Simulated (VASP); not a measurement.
# G0W0 gap of SnO2 (Cassiterite) against strain, part 2 of 5

Wanted: the deformation potential of the gap of SnO2 (Cassiterite), from G0W0. The cell is of the rutile type, one of the forms listed for this formula. The start is a cell from a database of measured crystal structures.

VASP 6.6.1, plane waves and PAW; the level of theory is named at each step.

So far. Step 2 (Relaxation): At PBE, with these data sets, the largest force is down to 1.8e-4 eV/Å.

## 3. Ground state

This step: r2SCAN; plane waves and PAW (Sn_d_GW, O_GW) (VASP 6.6.1).

The orbitals come from a self-consistent r2SCAN run with a tight EDIFF and a narrow smearing. KPOINTS_OPT adds the bands along a path, which shows whether the mesh holds the band edges.

The input, INCAR:

```
SYSTEM = SnO2
PREC = Accurate
ENCUT = 440
EDIFF = 1E-08
NELM = 100
ISMEAR = 0
SIGMA = 0.01
LREAL = .FALSE.
ALGO = Normal
METAGGA = R2SCAN
LASPH = .TRUE.
NBANDS = 32
LORBIT = 11
LWAVE = .TRUE.
LCHARG = .FALSE.
KPAR = 8
```

The input, POSCAR:

```
SnO2
1.0
    4.7380000000      0.0000000000      0.0000000000
    0.0000000000      4.7380000000      0.0000000000
    0.0000000000      0.0000000000      3.1865000000
Sn O
2 4
Direct
    0.5000000000      0.5000000000      0.5000000000
    0.0000000000      0.0000000000      0.0000000000
    0.8053213668      0.1946786332      0.5000000000
    0.6946786332      0.6946786332      0.0000000000
    0.1946786332      0.8053213668      0.5000000000
    0.3053213668      0.3053213668      0.0000000000
```

The input, KPOINTS:

```
Automatic mesh
0
Gamma
4 4 4
0 0 0
```

The input, KPOINTS_OPT:

```
Line mode
12
Line-mode
Reciprocal
  0.00000000   0.00000000   0.00000000 GAMMA
  0.00000000   0.50000000   0.00000000 X

  0.00000000   0.50000000   0.00000000 X
  0.50000000   0.50000000   0.00000000 M

  0.50000000   0.50000000   0.00000000 M
  0.00000000   0.00000000   0.00000000 GAMMA

  0.00000000   0.00000000   0.00000000 GAMMA
  0.00000000   0.00000000   0.50000000 Z

  0.00000000   0.00000000   0.50000000 Z
  0.00000000   0.50000000   0.50000000 R

  0.00000000   0.50000000   0.50000000 R
  0.50000000   0.50000000   0.50000000 A

  0.50000000   0.50000000   0.50000000 A
  0.00000000   0.00000000   0.50000000 Z

  0.00000000   0.50000000   0.00000000 X
  0.00000000   0.50000000   0.50000000 R

  0.50000000   0.50000000   0.00000000 M
  0.50000000   0.50000000   0.50000000 A
```

PAW data sets: Sn_d_GW and O_GW (PBE family, release 64).

Launch:

```sh
$ mpirun -np 8 vasp_std
```

The log of the run:

```text
[banner, memory and clock lines left out]
running    8 mpi-ranks, on    1 nodes
 distrk:  each k-point on    1 cores,    8 groups
 distr:  one band on    1 cores,    1 groups

 POSCAR found type information on POSCAR SnO
 POSCAR found :  2 types and       6 ions
 [... a notice as in an earlier step ...]

|                                                                             |
|               ----> ADVICE to this user running VASP <----                  |
|                                                                             |
|     You enforced a specific xc type in the INCAR file but a different       |
|     [... a line on the potential file left out ...]
|     I HOPE YOU KNOW WHAT YOU ARE DOING!                                     |
|                                                                             |

 LDA part: xc-table for (None), standard interpolation
 POSCAR, INCAR and KPOINTS ok, starting setup
 FFT: planning ... GRIDC
 FFT: planning ... GRID_SOFT
 FFT: planning ... GRID
 WAVECAR not read
 entering main loop
       N       E                     dE             d eps       ncg     rms          rms(c)
DAV:   1     0.508191529327E+03    0.50819E+03   -0.19603E+04  1832   0.978E+03
DAV:   2    -0.270956374361E+02   -0.53529E+03   -0.51631E+03  2304   0.166E+03
DAV:   3    -0.101365737981E+03   -0.74270E+02   -0.73834E+02  2280   0.340E+02
DAV:   4    -0.104160726339E+03   -0.27950E+01   -0.27867E+01  1952   0.518E+01
DAV:   5    -0.104257928600E+03   -0.97202E-01   -0.97108E-01  1904   0.155E+01    0.303E+01
DAV:   6    -0.843312266651E+02    0.19927E+02   -0.12735E+01  2032   0.329E+02    0.145E+01
DAV:   7    -0.847619819285E+02   -0.43076E+00   -0.60586E+00  2240   0.444E+01    0.121E+01
DAV:   8    -0.848989295013E+02   -0.13695E+00   -0.38686E-01  2192   0.191E+01    0.162E+01
DAV:   9    -0.847737518694E+02    0.12518E+00   -0.59957E-01  2064   0.348E+01    0.410E+00
DAV:  10    -0.847726084011E+02    0.11435E-02   -0.60993E-02  2120   0.276E+00    0.194E+00
DAV:  11    -0.847716213113E+02    0.98709E-03   -0.20588E-03  2240   0.169E+00    0.157E+00
DAV:  12    -0.847704142565E+02    0.12071E-02   -0.36736E-03  2016   0.292E+00    0.379E-01
DAV:  13    -0.847703720355E+02    0.42221E-04   -0.79027E-04  2224   0.279E-01    0.222E-01
DAV:  14    -0.847703234300E+02    0.48605E-04   -0.10077E-04  2224   0.418E-01    0.102E-01
DAV:  15    -0.847703129286E+02    0.10501E-04   -0.27062E-05  2200   0.181E-01    0.226E-03
DAV:  16    -0.847703136847E+02   -0.75611E-06   -0.24432E-06  1984   0.131E-02    0.659E-04
DAV:  17    -0.847703140116E+02   -0.32685E-06   -0.41511E-08  1328   0.451E-03    0.428E-04
DAV:  18    -0.847703140758E+02   -0.64191E-07   -0.80613E-09   960   0.391E-03    0.732E-04
DAV:  19    -0.847703140874E+02   -0.11649E-07   -0.46405E-09   992   0.204E-03    0.447E-04
DAV:  20    -0.847703140999E+02   -0.12424E-07   -0.28025E-09   960   0.195E-03    0.334E-04
DAV:  21    -0.847703141004E+02   -0.51296E-09   -0.21538E-09   960   0.149E-03
   1 F= -.84770314E+02 E0= -.84770314E+02  d E =-.897973E-80
 Start KPOINTS_OPT (optional k-point list driver)
k-point batch [1-18\108]
       N       E                     dE             ncg
DAV:   1     0.378105318925E+04   -0.63311E+04     1792
DAV:   2    -0.588017754276E+04   -0.96612E+04     2288
DAV:   3    -0.744613590437E+04   -0.15660E+04     2304
DAV:   4    -0.751370003625E+04   -0.67564E+02     1928
DAV:   5    -0.751633418561E+04   -0.26341E+01     1880
DAV:   6    -0.751647812646E+04   -0.14394E+00     1928
DAV:   7    -0.751648572115E+04   -0.75947E-02     1776
DAV:   8    -0.751648596863E+04   -0.24748E-03     2008
DAV:   9    -0.751648598666E+04   -0.18032E-04     1760
DAV:  10    -0.751648598711E+04   -0.45415E-06     1552
DAV:  11    -0.751648598716E+04   -0.42000E-07     1056
DAV:  12    -0.751648598716E+04   -0.56589E-08      928
[...]
k-point batch [91-108\108]
       N       E                     dE             ncg
DAV:   1     0.372544135725E+04   -0.24797E+05     1792
DAV:   2    -0.606841203004E+04   -0.97939E+04     2296
DAV:   3    -0.758505908277E+04   -0.15166E+04     2280
DAV:   4    -0.764989199323E+04   -0.64833E+02     2048
DAV:   5    -0.765198996687E+04   -0.20980E+01     1800
DAV:   6    -0.765210392116E+04   -0.11395E+00     2048
DAV:   7    -0.765210770381E+04   -0.37826E-02     1744
DAV:   8    -0.765210792738E+04   -0.22357E-03     2072
DAV:   9    -0.765210793506E+04   -0.76844E-05     1768
DAV:  10    -0.765210793537E+04   -0.30210E-06     1416
DAV:  11    -0.765210793539E+04   -0.20173E-07     1096
DAV:  12    -0.765210793539E+04   -0.15752E-08      976
 writing wavefunctions
```

It took 49 s on 8 MPI ranks of Intel Xeon 6975P-C (Granite Rapids), shared host; peak memory 1.7 GiB; 6 min of CPU time.

OUTCAR, selected parts (step 3):

```text
 Found     18 irreducible k-points:

   k-points           NKPTS =     18   k-points in BZ     NKDIM =     18   number of bands    NBANDS=     32

   dimension x,y,z NGX =    32 NGY =   32 NGZ =   24
   dimension x,y,z NGXF=    64 NGYF=   64 NGZF=   48

   ENCUT  =  440.0 eV  32.34 Ry    5.69 a.u.   8.10  8.10  5.45*2*pi/ulx,y,z

   NELECT =      52.0000    total number of electrons

 E-fermi :   4.0485

 k-point     1 :       0.0000    0.0000    0.0000
  band No.  band energies     occupation
    ...
     22       2.7003      2.00000
     23       2.7003      2.00000
     24       3.1269      2.00000
     25       3.1269      2.00000
     26       3.9162      2.00000
     27       5.8120      0.00000
     28      10.8588      0.00000
     29      11.0146      0.00000
     30      11.0146      0.00000
     31      15.0771      0.00000
    ...

 k-point     2 :       0.2500    0.0000    0.0000
  band No.  band energies     occupation
    ...
     22       2.2982      2.00000
     23       2.7174      2.00000
     24       2.7438      2.00000
     25       3.1720      2.00000
     26       3.6328      2.00000
     27       7.0792      0.00000
     28      10.3650      0.00000
     29      11.2896      0.00000
     30      11.4835      0.00000
     31      15.6528      0.00000
    ...

  Total       -0.3050846     -0.3050846      0.1738467     -0.0000000      0.0000000      0.0000000
  in kB       -6.8332415     -6.8332415      3.8937933     -0.0000000      0.0000000      0.0000000
  external PRESSURE =      -3.2575633 kB  Pullay stress =       0.0000000 kB

  energy-cutoff  :      440.00
  volume of cell :       71.53
      direct lattice vectors                 reciprocal lattice vectors
     4.738000000  0.000000000  0.000000000     0.211059519  0.000000000  0.000000000
     0.000000000  4.738000000  0.000000000     0.000000000  0.211059519  0.000000000
     0.000000000  0.000000000  3.186500000     0.000000000  0.000000000  0.313823945

 POSITION                                       TOTAL-FORCE (eV/Angst)
 -----------------------------------------------------------------------------------
      2.36900      2.36900      1.59325         0.000000      0.000000     -0.000000
      0.00000      0.00000      0.00000         0.000000      0.000000     -0.000000
      3.81561      0.92239      1.59325         0.026778     -0.026778     -0.000000
      3.29139      3.29139      0.00000        -0.026778     -0.026778     -0.000000
      0.92239      3.81561      1.59325        -0.026778      0.026778      0.000000
      1.44661      1.44661      0.00000         0.026778      0.026778      0.000000
 -----------------------------------------------------------------------------------
    total drift:                                0.000000     -0.000000     -0.000000

  FREE ENERGIE OF THE ION-ELECTRON SYSTEM (eV)
  ---------------------------------------------------
  free  energy   TOTEN  =       -84.7703141004 eV

  energy  without entropy=      -84.7703141004  energy(sigma->0) =      -84.77031410

 total charge
# of ion       s       p       d       f       tot
--------------------------------------------------
    1        0.548   0.961  10.505   0.193  12.207
    2        0.548   0.961  10.505   0.193  12.207
    3        1.544   3.509   0.000   0.000   5.053
    4        1.544   3.509   0.000   0.000   5.053
    5        1.544   3.509   0.000   0.000   5.053
    6        1.544   3.509   0.000   0.000   5.053
--------------------------------------------------
tot          7.274  15.957  21.009   0.386  44.626

[... 3 parts as in an earlier step ...]

[... 7 further parts left out ...]
```

The PAW data sets were made with PBE, which is usual practice but a small mismatch for other functionals.

Numbers from this step:

| Quantity | Value |
| --- | --- |
| free energy (TOTEN) | -84.7703 eV |
| Fermi energy | 4.048 eV |
| pressure | -0.3258 GPa |
| least gap on mesh and path | 1.896 eV |
| least direct gap on mesh and path | 1.896 eV |

The highest empty bands on the path are converged less tightly, to about 0.1 eV. Electronic bands along the path, in eV, zero at the valence-band top; v1 is the highest filled band, c1 the lowest empty one:

```tsv
point	v4	v3	v2	v1	c1	c2	c3	c4
Γ	-1.22	-0.79	-0.79	0.00	1.90	6.94	7.10	7.10
0.45 of the way	-1.20	-1.18	-0.75	-0.24	2.99	6.52	7.33	7.51
X	-1.17	-1.17	-0.63	-0.63	5.12	5.12	7.88	7.88
0.55 of the way	-1.24	-1.24	-0.81	-0.81	5.38	5.38	8.13	8.13
M	-1.30	-1.30	-0.94	-0.94	5.58	5.58	8.31	8.31
0.55 of the way	-1.25	-1.16	-0.84	-0.42	3.72	6.27	7.68	7.74
Γ	-1.22	-0.79	-0.79	0.00	1.90	6.94	7.10	7.10
0.55 of the way	-2.57	-0.90	-0.90	-0.61	4.76	7.81	9.55	9.55
Z	-1.70	-1.70	-1.28	-1.28	6.99	6.99	10.61	10.61
0.45 of the way	-1.50	-1.50	-1.17	-1.17	7.08	7.08	9.81	9.81
R	-1.13	-1.13	-0.68	-0.68	7.27	7.27	8.93	8.93
0.55 of the way	-1.03	-1.03	-0.99	-0.99	6.13	6.13	9.63	9.63
A	-0.96	-0.96	-0.87	-0.87	5.59	5.59	9.72	9.72
0.45 of the way	-1.23	-1.23	-1.05	-0.94	6.31	6.81	8.96	10.69
Z	-1.70	-1.70	-1.28	-1.28	6.99	6.99	10.61	10.61
jump to X	-1.17	-1.17	-0.63	-0.63	5.12	5.12	7.88	7.88
0.45 of the way	-1.33	-1.33	-0.82	-0.82	6.17	6.17	9.45	9.45
R	-1.13	-1.13	-0.68	-0.68	7.27	7.27	8.93	8.93
jump to M	-1.30	-1.30	-0.94	-0.94	5.58	5.58	8.31	8.31
0.45 of the way	-0.91	-0.91	-0.88	-0.88	5.89	5.89	9.49	9.49
A	-0.96	-0.96	-0.87	-0.87	5.59	5.59	9.72	9.72
```

Of the projections kept (Sn, O), the largest for each band there; the rest of the weight can lie on other orbitals:

```tsv
point	v4	v3	v2	v1	c1	c2	c3	c4
Γ	O 0.83	O 0.93	O 0.93	O 1.00	Sn 0.57	Sn 0.62	Sn 0.81	Sn 0.81
X	O 0.84	O 0.84	O 0.94	O 0.94	O 0.55	O 0.55	Sn 0.76	Sn 0.76
M	O 0.82	O 0.82	O 0.95	O 0.95	O 0.51	O 0.51	Sn 0.59	Sn 0.59
Γ	O 0.83	O 0.93	O 0.93	O 1.00	Sn 0.57	Sn 0.62	Sn 0.81	Sn 0.81
Z	O 0.94	O 0.94	O 0.92	O 0.92	O 0.54	O 0.54	O 0.52	O 0.51
R	O 0.96	O 0.96	O 0.85	O 0.85	O 0.55	O 0.55	Sn 0.72	Sn 0.72
```

The cell has a gap of 1.90 eV on mesh and path. Spin-orbit coupling is left out, which can shift or reorder these edges.

## 4. Empty bands

ALGO = Exact makes the empty bands from the converged ground state in one step. LOPTICS writes the k-derivatives of the orbitals (WAVEDER), which give the long-wavelength limit of the screening.

The input, INCAR:

```
SYSTEM = SnO2
PREC = Accurate
ENCUT = 440
ISMEAR = 0
SIGMA = 0.01
LREAL = .FALSE.
METAGGA = R2SCAN
LASPH = .TRUE.
NBANDS = 216
ALGO = Exact
NELM = 1
LWAVE = .TRUE.
LCHARG = .FALSE.
LOPTICS = .TRUE.
NEDOS = 1000
CSHIFT = 0.1
```

POSCAR is that of step 3.

KPOINTS is that of step 3.

Launch:

```sh
$ mpirun -np 8 vasp_std
```

The log of the run:

```text
[banner, memory and clock lines left out]
running    8 mpi-ranks, on    1 nodes
 distrk:  each k-point on    8 cores,    1 groups
 distr:  one band on    1 cores,    8 groups

 POSCAR found type information on POSCAR SnO
 POSCAR found :  2 types and       6 ions
 [... a notice as in an earlier step ...]

 [... a notice as in an earlier step ...]

 LDA part: xc-table for (None), standard interpolation
 found WAVECAR, reading the header
  number of bands has changed, file:    32 present:   216
  trying to continue reading WAVECAR, but it might fail
 POSCAR, INCAR and KPOINTS ok, starting setup
 FFT: planning ... GRIDC
 FFT: planning ... GRID_SOFT
 FFT: planning ... GRID
 reading WAVECAR
 random initialization beyond band           32
 the WAVECAR file was read successfully
 initial charge from wavefunction
 entering main loop
       N       E                     dE             d eps       ncg     rms          rms(c)
DIA:   1    -0.847703141145E+02   -0.84770E+02    0.00000E+00     0   0.000E+00
   1 F= -.84770314E+02 E0= -.84770314E+02  d E =-.170219E-13
 writing wavefunctions
 optical routines
 imaginary and real dielectric function
 direction            1
 direction            2
 direction            3
```

Elapsed: 25 s, on 8 MPI ranks; peak memory 2.2 GiB; 3.1 min of CPU time.

OUTCAR, selected parts (step 4):

```text
 Found     18 irreducible k-points:

   k-points           NKPTS =     18   k-points in BZ     NKDIM =     18   number of bands    NBANDS=    216

   NELECT =      52.0000    total number of electrons

 E-fermi :   3.9635

 k-point     1 :       0.0000    0.0000    0.0000
  band No.  band energies     occupation
    ...
     22       2.7004      2.00000
     23       2.7004      2.00000
     24       3.1269      2.00000
     25       3.1269      2.00000
     26       3.9162      2.00000
     27       5.8120      0.00000
     28      10.8588      0.00000
     29      11.0146      0.00000
     30      11.0146      0.00000
     31      15.0771      0.00000
    ...

 k-point     2 :       0.2500    0.0000    0.0000
  band No.  band energies     occupation
    ...
     22       2.2983      2.00000
     23       2.7174      2.00000
     24       2.7438      2.00000
     25       3.1721      2.00000
     26       3.6328      2.00000
     27       7.0792      0.00000
     28      10.3651      0.00000
     29      11.2896      0.00000
     30      11.4835      0.00000
     31      15.6528      0.00000
    ...

  Total       -0.3048633     -0.3048633      0.1739928     -0.0000000      0.0000000      0.0000000
  in kB       -6.8282860     -6.8282860      3.8970674     -0.0000000      0.0000000      0.0000000
  external PRESSURE =      -3.2531682 kB  Pullay stress =       0.0000000 kB

 POSITION                                       TOTAL-FORCE (eV/Angst)
 -----------------------------------------------------------------------------------
      2.36900      2.36900      1.59325         0.000000     -0.000000      0.000000
      0.00000      0.00000      0.00000         0.000000     -0.000000      0.000000
      3.81561      0.92239      1.59325         0.026774     -0.026774      0.000000
      3.29139      3.29139      0.00000        -0.026774     -0.026774      0.000000
      0.92239      3.81561      1.59325        -0.026774      0.026774      0.000000
      1.44661      1.44661      0.00000         0.026774      0.026774     -0.000000
 -----------------------------------------------------------------------------------
    total drift:                                0.000000     -0.000000     -0.000000

  FREE ENERGIE OF THE ION-ELECTRON SYSTEM (eV)
  ---------------------------------------------------
  free  energy   TOTEN  =       -84.7703141145 eV

  energy  without entropy=      -84.7703141145  energy(sigma->0) =      -84.77031411

 plasma frequency squared (from intraband transitions) (eV^2)
  --------------------------------------------------------------------------------------
       0.000      -0.000       0.000
      -0.000       0.000       0.000
       0.000       0.000       0.000

[... 10 parts as in an earlier step ...]

[... 3 further parts left out ...]
```

The gap is read on the k-mesh alone, so it is an upper bound where the band edges lie off the mesh.

A gap read on the k-mesh alone can miss the band edges.

This step gave:

- gap on the k-mesh: 1.896 eV
- least direct gap on the k-mesh: 1.896 eV

WAVECAR now holds 216 bands for 52 electrons. Its independent-particle dielectric tensor has xx, yy, zz = 4.0, 4.0, 4.4 on this mesh, which isn't tested for convergence in mesh or bands and lacks local fields.

[end of part 2 of 5]

[Lines on the potential files, build, host, timing and source positions are cut from VASP's logs without a mark.]

[Logs are printed without paths, hosts, clocks, repeated set-up lines and the standing remarks that a program may print on its own settings, such as how far it seeks lower states.]

[Hosts, paths, dates, database ids (printed as entryN), source tags and the programs' standing remarks are cut or masked in the printed files.]

[Pressures printed for these runs are not shown converged in the cutoff: they can be off by several GPa and have the wrong sign.]

[In band tables of VASP the shares of atoms and orbitals are scaled to a sum of 1 inside the atoms' spheres.]
